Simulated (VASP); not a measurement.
# ZnAg (P4/mmm) in VASP: relaxation of cell and atoms with PBEsol

Aim: the relaxation of cell and atoms of ZnAg with PBEsol.

All numbers are computed with VASP 6.6.1; they aren't measurements. Logs are shortened: lines on timing, memory, paths and dates and some standing lists are left out, and cuts for length are marked.

## 1. The cell of the first run

The structure is tetragonal, space group P4/mmm (No. 123). Conventional cell: a = 3.020 Å, b = 3.020 Å, c = 2.912 Å, α = 90.00°, β = 90.00°, γ = 90.00°. Zn (site symmetry 4/mmm) has 8 Ag at 2.58 Å and 6 Zn at 2.91 to 3.02 Å within 3.4 Å. Ag (site symmetry 4/mmm) has 8 Zn at 2.58 Å and 6 Ag at 2.91 to 3.02 Å within 3.4 Å.

## 2. Relaxation of cell and atoms, PBEsol, target pressure 20 GPa, at which the enthalpy is minimised

Contents of INCAR:

```
ALGO = Fast
EDIFF = 1E-6
EDIFFG = -0.008
ENCUT = 600
GGA = PS
IBRION = 2
ISIF = 3
ISMEAR = 0
LASPH = True
LCHARG = False
LREAL = False
LWAVE = False
NELM = 100
NSW = 70
PREC = Accurate
PSTRESS = 200.0
SIGMA = 0.1
```

Contents of KPOINTS:

```
k-points
0
Gamma
  14 14 14
```

Contents of POSCAR:

```
ZnAg
1.0
    2.1356469203     -2.1356477452      0.0000000000
    2.1356469203      2.1356477452      0.0000000000
    0.0000000000      0.0000000000      2.9124362428
Zn Ag
1 1
Direct
    0.5000000000      0.5000000000      0.5000000000
    0.0000000000      0.0000000000      0.0000000000
```

Potentials or basis: VASP PAW PBE potentials, release 64 (Zn, Ag).

Launch:

```sh
> cat potpaw_PBE.64/Zn/POTCAR potpaw_PBE.64/Ag/POTCAR > POTCAR
> mpirun -np 1 vasp_std > vasp.out
```

OUTCAR:

```text
EDIFF = 1E-6
   EDIFFG = -0.008
   ENCUT = 600
   GGA = PS
   IBRION = 2
   ISIF = 3
   ISMEAR = 0
   LASPH = True
   LREAL = False
   NELM = 100
   NSW = 70
   PREC = Accurate
   PSTRESS = 200.0

 ion  position               nearest neighbor table
   1  0.500  0.500  0.500-   2 2.58   2 2.58   2 2.58   2 2.58   2 2.58   2 2.58   2 2.58   2 2.58

   2  0.000  0.000  0.000-   1 2.58   1 2.58   1 2.58   1 2.58   1 2.58   1 2.58   1 2.58   1 2.58

  LATTYP: Found a simple tetragonal cell.
 ALAT       =     3.0202614224
 C/A-ratio  =     0.9642993885

  Lattice vectors:

 A1 = (   2.1356469203,  -2.1356477452,   0.0000000000)
 A2 = (   2.1356469203,   2.1356477452,   0.0000000000)
 A3 = (   0.0000000000,   0.0000000000,   2.9124362428)

Analysis of symmetry for initial positions (statically):
=====================================================================
 Subroutine PRICEL returns:
 Original cell was already a primitive cell.

 Routine SETGRP: Setting up the symmetry group for a
 simple tetragonal supercell.

 Subroutine GETGRP returns: Found 16 space group operations
 (whereof 16 operations were pure point group operations)
 out of a pool of 16 trial point group operations.

The static configuration has the point symmetry D_4h.

Analysis of symmetry for dynamics (positions and initial velocities):
=====================================================================
 Subroutine PRICEL returns:
 Original cell was already a primitive cell.

 Routine SETGRP: Setting up the symmetry group for a
 simple tetragonal supercell.

 Subroutine GETGRP returns: Found 16 space group operations
 (whereof 16 operations were pure point group operations)
 out of a pool of 16 trial point group operations.

The dynamic configuration has the point symmetry D_4h.

 Subroutine INISYM returns: Found 16 space group operations
 (whereof 16 operations are pure point group operations),
 and found     1 'primitive' translations

----------------------------------------------------------------------------------------

                                     Primitive cell

  volume of cell :      26.5672

  direct lattice vectors                    reciprocal lattice vectors
     2.135646920 -2.135647745  0.000000000     0.234121097 -0.234121007  0.000000000
     2.135646920  2.135647745  0.000000000     0.234121097  0.234121007  0.000000000
     0.000000000  0.000000000  2.912436243     0.000000000  0.000000000  0.343355156

  length of vectors
     3.020261422  3.020261422  2.912436243     0.331097167  0.331097167  0.343355156

  position of ions in fractional coordinates (direct lattice)
     0.500000000  0.500000000  0.500000000
     0.000000000  0.000000000  0.000000000

  ion indices of the primitive-cell ions
   primitive index   ion index
                 1           1
                 2           2

----------------------------------------------------------------------------------------

 KPOINTS: k-points

Automatic generation of k-mesh.
 Grid dimensions read from file:
 generate k-points for:   14   14   14

 Generating k-lattice:

  Cartesian coordinates                     Fractional coordinates (reciprocal lattice)
     0.016722936 -0.016722929  0.000000000     0.071428571  0.000000000  0.000000000
     0.016722936  0.016722929  0.000000000     0.000000000  0.071428571  0.000000000
     0.000000000  0.000000000  0.024525368     0.000000000  0.000000000  0.071428571

  Length of vectors
     0.023649798  0.023649798  0.024525368

  Shift w.r.t. Gamma in fractional coordinates (k-lattice)
     0.000000000  0.000000000  0.000000000

 Subroutine IBZKPT returns following result:
 ===========================================

 Found    288 irreducible k-points:

 Following reciprocal coordinates:
            Coordinates               Weight
  0.000000  0.000000  0.000000      1.000000
  0.071429  0.000000  0.000000      4.000000
  0.142857  0.000000  0.000000      4.000000
  0.214286  0.000000  0.000000      4.000000
  0.285714  0.000000  0.000000      4.000000
  0.357143  0.000000  0.000000      4.000000
[... 16 lines left out ...]
  0.285714  0.214286  0.000000      8.000000
  0.357143  0.214286  0.000000      8.000000
 [... further k-points ...]
   k-points           NKPTS =    288   k-points in BZ     NKDIM =    288   number of bands    NBANDS=     15
   number of dos      NEDOS =    301   number of ions     NIONS =      2
   total plane-waves  NPLWV =  13824
   dimension x,y,z NGX =    24 NGY =   24 NGZ =   24
   dimension x,y,z NGXF=    48 NGYF=   48 NGZF=   48
   ions per type =               1   1
   NGX,Y,Z   is equivalent  to a cutoff of  13.21, 13.21, 13.70 a.u.
   NGXF,Y,Z  is equivalent  to a cutoff of  26.42, 26.42, 27.40 a.u.
 SYSTEM =  unknown system
   PREC   = accura    normal or accurate (medium, high low for compatibility)
   ISTART =      0    job   : 0-new  1-cont  2-samecut
   ICHARG =      2    charge: 1-file 2-atom 10-const
   ISPIN  =      1    spin polarized calculation?
   LNONCOLLINEAR =      F non collinear calculations
   LSORBIT =      F    spin-orbit coupling
   LASPH  =      T    aspherical Exc in radial PAW
   ENCUT  =  600.0 eV  44.10 Ry    6.64 a.u.   6.03  6.03  5.82*2*pi/ulx,y,z
   NELM   =    100;   NELMIN=  2; NELMDL= -5     # of ELM steps
   EDIFF  = 0.1E-05   stopping-criterion for ELM
   LREAL  =      F    real-space projection
   EDIFFG = -.8E-02   stopping-criterion for IOM
   NSW    =     70    number of steps for IOM
   IBRION =      2    ionic relax: 0-MD 1-quasi-New 2-CG
   NFREE  =      1    steps in history (QN), initial steepest desc. (CG)
   ISIF   =      3    stress and relaxation
   ISYM   =      2    0-nonsym 1-usesym 2-fastsym
   POTIM  = 0.5000    time-step for ionic-motion
   TEBEG  =    0.0;   TEEND  =   0.0 temperature during run
   PSTRESS=  200.0 pullay stress
   NELECT =      23.0000    total number of electrons
   NUPDOWN=      -1.0000    fix difference up-down
   EMIN   =  10.00;   EMAX   =-10.00  energy-range for DOS
   EFERMI =   0.00;   METHOD = LEGACY
   ISMEAR =     0;   SIGMA  =   0.10  broadening in eV -4-tet -1-fermi 0-gaus
   EFERMI_NEDOS =   21; number of points for ismear=-14 and -15
   IALGO  =     68    algorithm
   IMIX   =      4    mixing-type and parameters
     AMIX     =   0.40;   BMIX     =  1.00
     AMIX_MAG =   1.60;   BMIX_MAG =  1.00
  volume/ion in A,a.u.               =      13.28        89.64
  Fermi-wavevector in a.u.,A,eV,Ry     =   1.560279  2.948500 33.122985  2.434471
  Thomas-Fermi vector in A             =   2.663514
   LORBIT       =      0    0 simple, 1 ext, 2 COOP (PROOUT), +10 PAW based schemes
   GGA     = PS    functional components
   LHFCALC =     F    Hartree Fock is set to
   AEXX    =    0.0000 exact exchange contribution
   IVDW    =     0    specifies the selected vdW correction
   LEPSILON=     F    determine dielectric tensor
   LRPA    =     F    only Hartree local field effects (RPA)
 conjugate gradient relaxation of ions
 non-spin polarized calculation
 RMM-DIIS sequential band-by-band and
 Gauss-broadening in eV      SIGMA  =   0.10
  energy-cutoff  :      600.00
  volume of cell :       26.57
 maximum number of plane-waves:       908
   NGX = 13   NGY = 13   NGZ = 11

--------------------------------------- Ionic step        1  -------------------------------------------

 number of electron      23.0000000 magnetization

 Free energy of the ion-electron system (eV)
  ---------------------------------------------------
  ext. energy  EPLUGINS =         0.00000000
  ---------------------------------------------------
  free energy    TOTEN  =        -4.79743372 eV

  energy without entropy =       -4.79558873  energy(sigma->0) =       -4.79651122

------------------------ aborting loop because EDIFF is reached ----------------------------------------

  FORCE on cell =-STRESS in cart. coord.  units (eV):
  Direction    XX          YY          ZZ          XY          YZ          ZX
  --------------------------------------------------------------------------------------
  -------------------------------------------------------------------------------------
  Total        3.5021164      3.5021191      3.8002273     -0.0000000     -0.0000000      0.0000000
  in kB      211.2008472    211.2010104    229.1789153     -0.0000000     -0.0000000      0.0000000
  external PRESSURE =      17.1935910 kB  Pullay stress =     200.0000000 kB
[... 97 lines left out ...]
  energy  without entropy=       -4.8281970147  energy(sigma->0) =       -4.82914454

  enthalpy is  TOTEN    =        -1.4826868662 eV   P V=        3.3474051993

[... ionic steps 4 to 12 ...]

--------------------------------------- Ionic step       13  -------------------------------------------

 number of electron      23.0000025 magnetization

------------------------ aborting loop because EDIFF is reached ----------------------------------------
[... 71 lines left out ...]
--------------------------------------- Ionic step       15  -------------------------------------------

 number of electron      23.0000025 magnetization

 Free energy of the ion-electron system (eV)
  ---------------------------------------------------
  ext. energy  EPLUGINS =         0.00000000
  ---------------------------------------------------
  free energy    TOTEN  =        -4.82909109 eV

  energy without entropy =       -4.82779693  energy(sigma->0) =       -4.82844401

 E-fermi :   8.1843     XC(G=0): -13.1785

 val. band max:        8.0381769374   @ k =   0.3571   0.2143   0.1429
 cond. band min:       8.2060930958   @ k =   0.3571   0.2143   0.4286
 fundamental gap:      0.1679161585
 Fermi energy:         8.1843274373

 k-point     1 :       0.0000    0.0000    0.0000
  band No.  band energies     occupation
      1      -2.7229      2.00000
      2      -0.5830      2.00000
      3      -0.5828      2.00000
      4       0.3914      2.00000
      5       0.3914      2.00000
      6       0.3917      2.00000
      7       2.1374      2.00000
      8       2.1387      2.00000
      9       3.5112      2.00000
     10       3.5112      2.00000
     11       3.5113      2.00000
     12      13.7904      0.00000
     13      13.7988      0.00000
     14      13.7988      0.00000
[... 401 lines left out ...]
      2      -0.1660      2.00000
      3       0.1695      2.00000
      4       0.2520      2.00000
      5       0.4241      2.00000
      6       0.8715      2.00000
      7       1.9762      2.00000
      8       2.2011      2.00000
      9       2.7798      2.00000
     10       3.0420      2.00000
     11       3.3475      2.00000
     12       7.5400      2.00000
     13      12.8577      0.00000
     14      17.8683      0.00000
     15      18.2851      0.00000

 [... further k-points ...]

------------------------ aborting loop because EDIFF is reached ----------------------------------------

  FORCE on cell =-STRESS in cart. coord.  units (eV):
  Direction    XX          YY          ZZ          XY          YZ          ZX
  --------------------------------------------------------------------------------------
  -------------------------------------------------------------------------------------
  Total        3.3287993      3.3288047      3.3299182      0.0000000      0.0000000      0.0000000
  in kB      199.1469317    199.1472552    199.2138724      0.0000000      0.0000000      0.0000000
  external PRESSURE =      -0.8306469 kB  Pullay stress =     200.0000000 kB
[... 21 lines left out ...]
  energy  without entropy=       -4.8277969288  energy(sigma->0) =       -4.82844401

  enthalpy is  TOTEN    =        -1.4860324948 eV   P V=        3.3430585989

 reached required accuracy - stopping structural energy minimisation
```

It took 14 min on 1 thread of Intel Xeon 8259CL, shared host; peak memory 0.29 GiB.

What came out:

```yaml
Free_energy: -4.8291 eV
Relaxed_volume: 13.39 Å³/atom
Relaxed_cell: a = 2.992 Å, b = 2.992 Å, c = 2.992 Å, α = 90.00°, β = 90.00°, γ = 90.00°
Space_group_after_relaxing_to_0.1_Å: Pm-3m (No. 221)
Energy_change_on_relaxing_the_run_minimises_the_enthalpy: -15.8 meV/atom
Ionic_steps: 15
Pressure_after_relaxing: 19.9 GPa
Band_gap_on_the_k_mesh: zero (an odd number of electrons rules out a gap without spin polarisation)
```

The path:
| step | energy change (eV) | largest force (eV/Å) | pressure (GPa) | volume (Å³) |
| --- | --- | --- | --- | --- |
| 1 | 0.0000 | 0.0000 | 21.72 | 26.57 |
| 2 | -0.0682 | 0.0000 | 17.37 | 27.12 |
| 3 | -0.0327 | 0.0000 | 19.89 | 26.82 |
| 4 | -0.0362 | 0.0000 | 19.38 | 26.84 |
| 5 | -0.0343 | 0.0000 | 19.53 | 26.83 |
| 6 | -0.0337 | 0.0000 | 19.60 | 26.82 |
| 7 | -0.0330 | 0.0000 | 19.97 | 26.81 |
| 8 | -0.0294 | 0.0000 | 20.12 | 26.76 |
| 9 | -0.0266 | 0.0000 | 20.25 | 26.74 |
| 10 | -0.0277 | 0.0000 | 20.26 | 26.75 |
| 11 | -0.0435 | 0.0000 | 19.27 | 26.88 |
| 12 | -0.0303 | 0.0000 | 20.16 | 26.77 |
| 13 | -0.0325 | 0.0000 | 19.82 | 26.79 |
| 14 | -0.0313 | 0.0000 | 20.09 | 26.78 |
| 15 | -0.0317 | 0.0000 | 19.92 | 26.78 |

Final structure:
```
Zn Ag
1.0
     2.11539   -2.11539    0.00000
     2.11539    2.11539    0.00000
     0.00000    0.00000    2.99236
Zn Ag
1 1
Direct
  0.50000 0.50000 0.50000
  0.00000 0.00000 0.00000
```

Caveat: the cell is relaxed towards a set pressure, so the run minimises the enthalpy, not the energy; the PAW data sets were made with another functional, which shifts forces and pressure a little.

The gap in the log of VASP goes by the Fermi energy; the results here count the filled bands.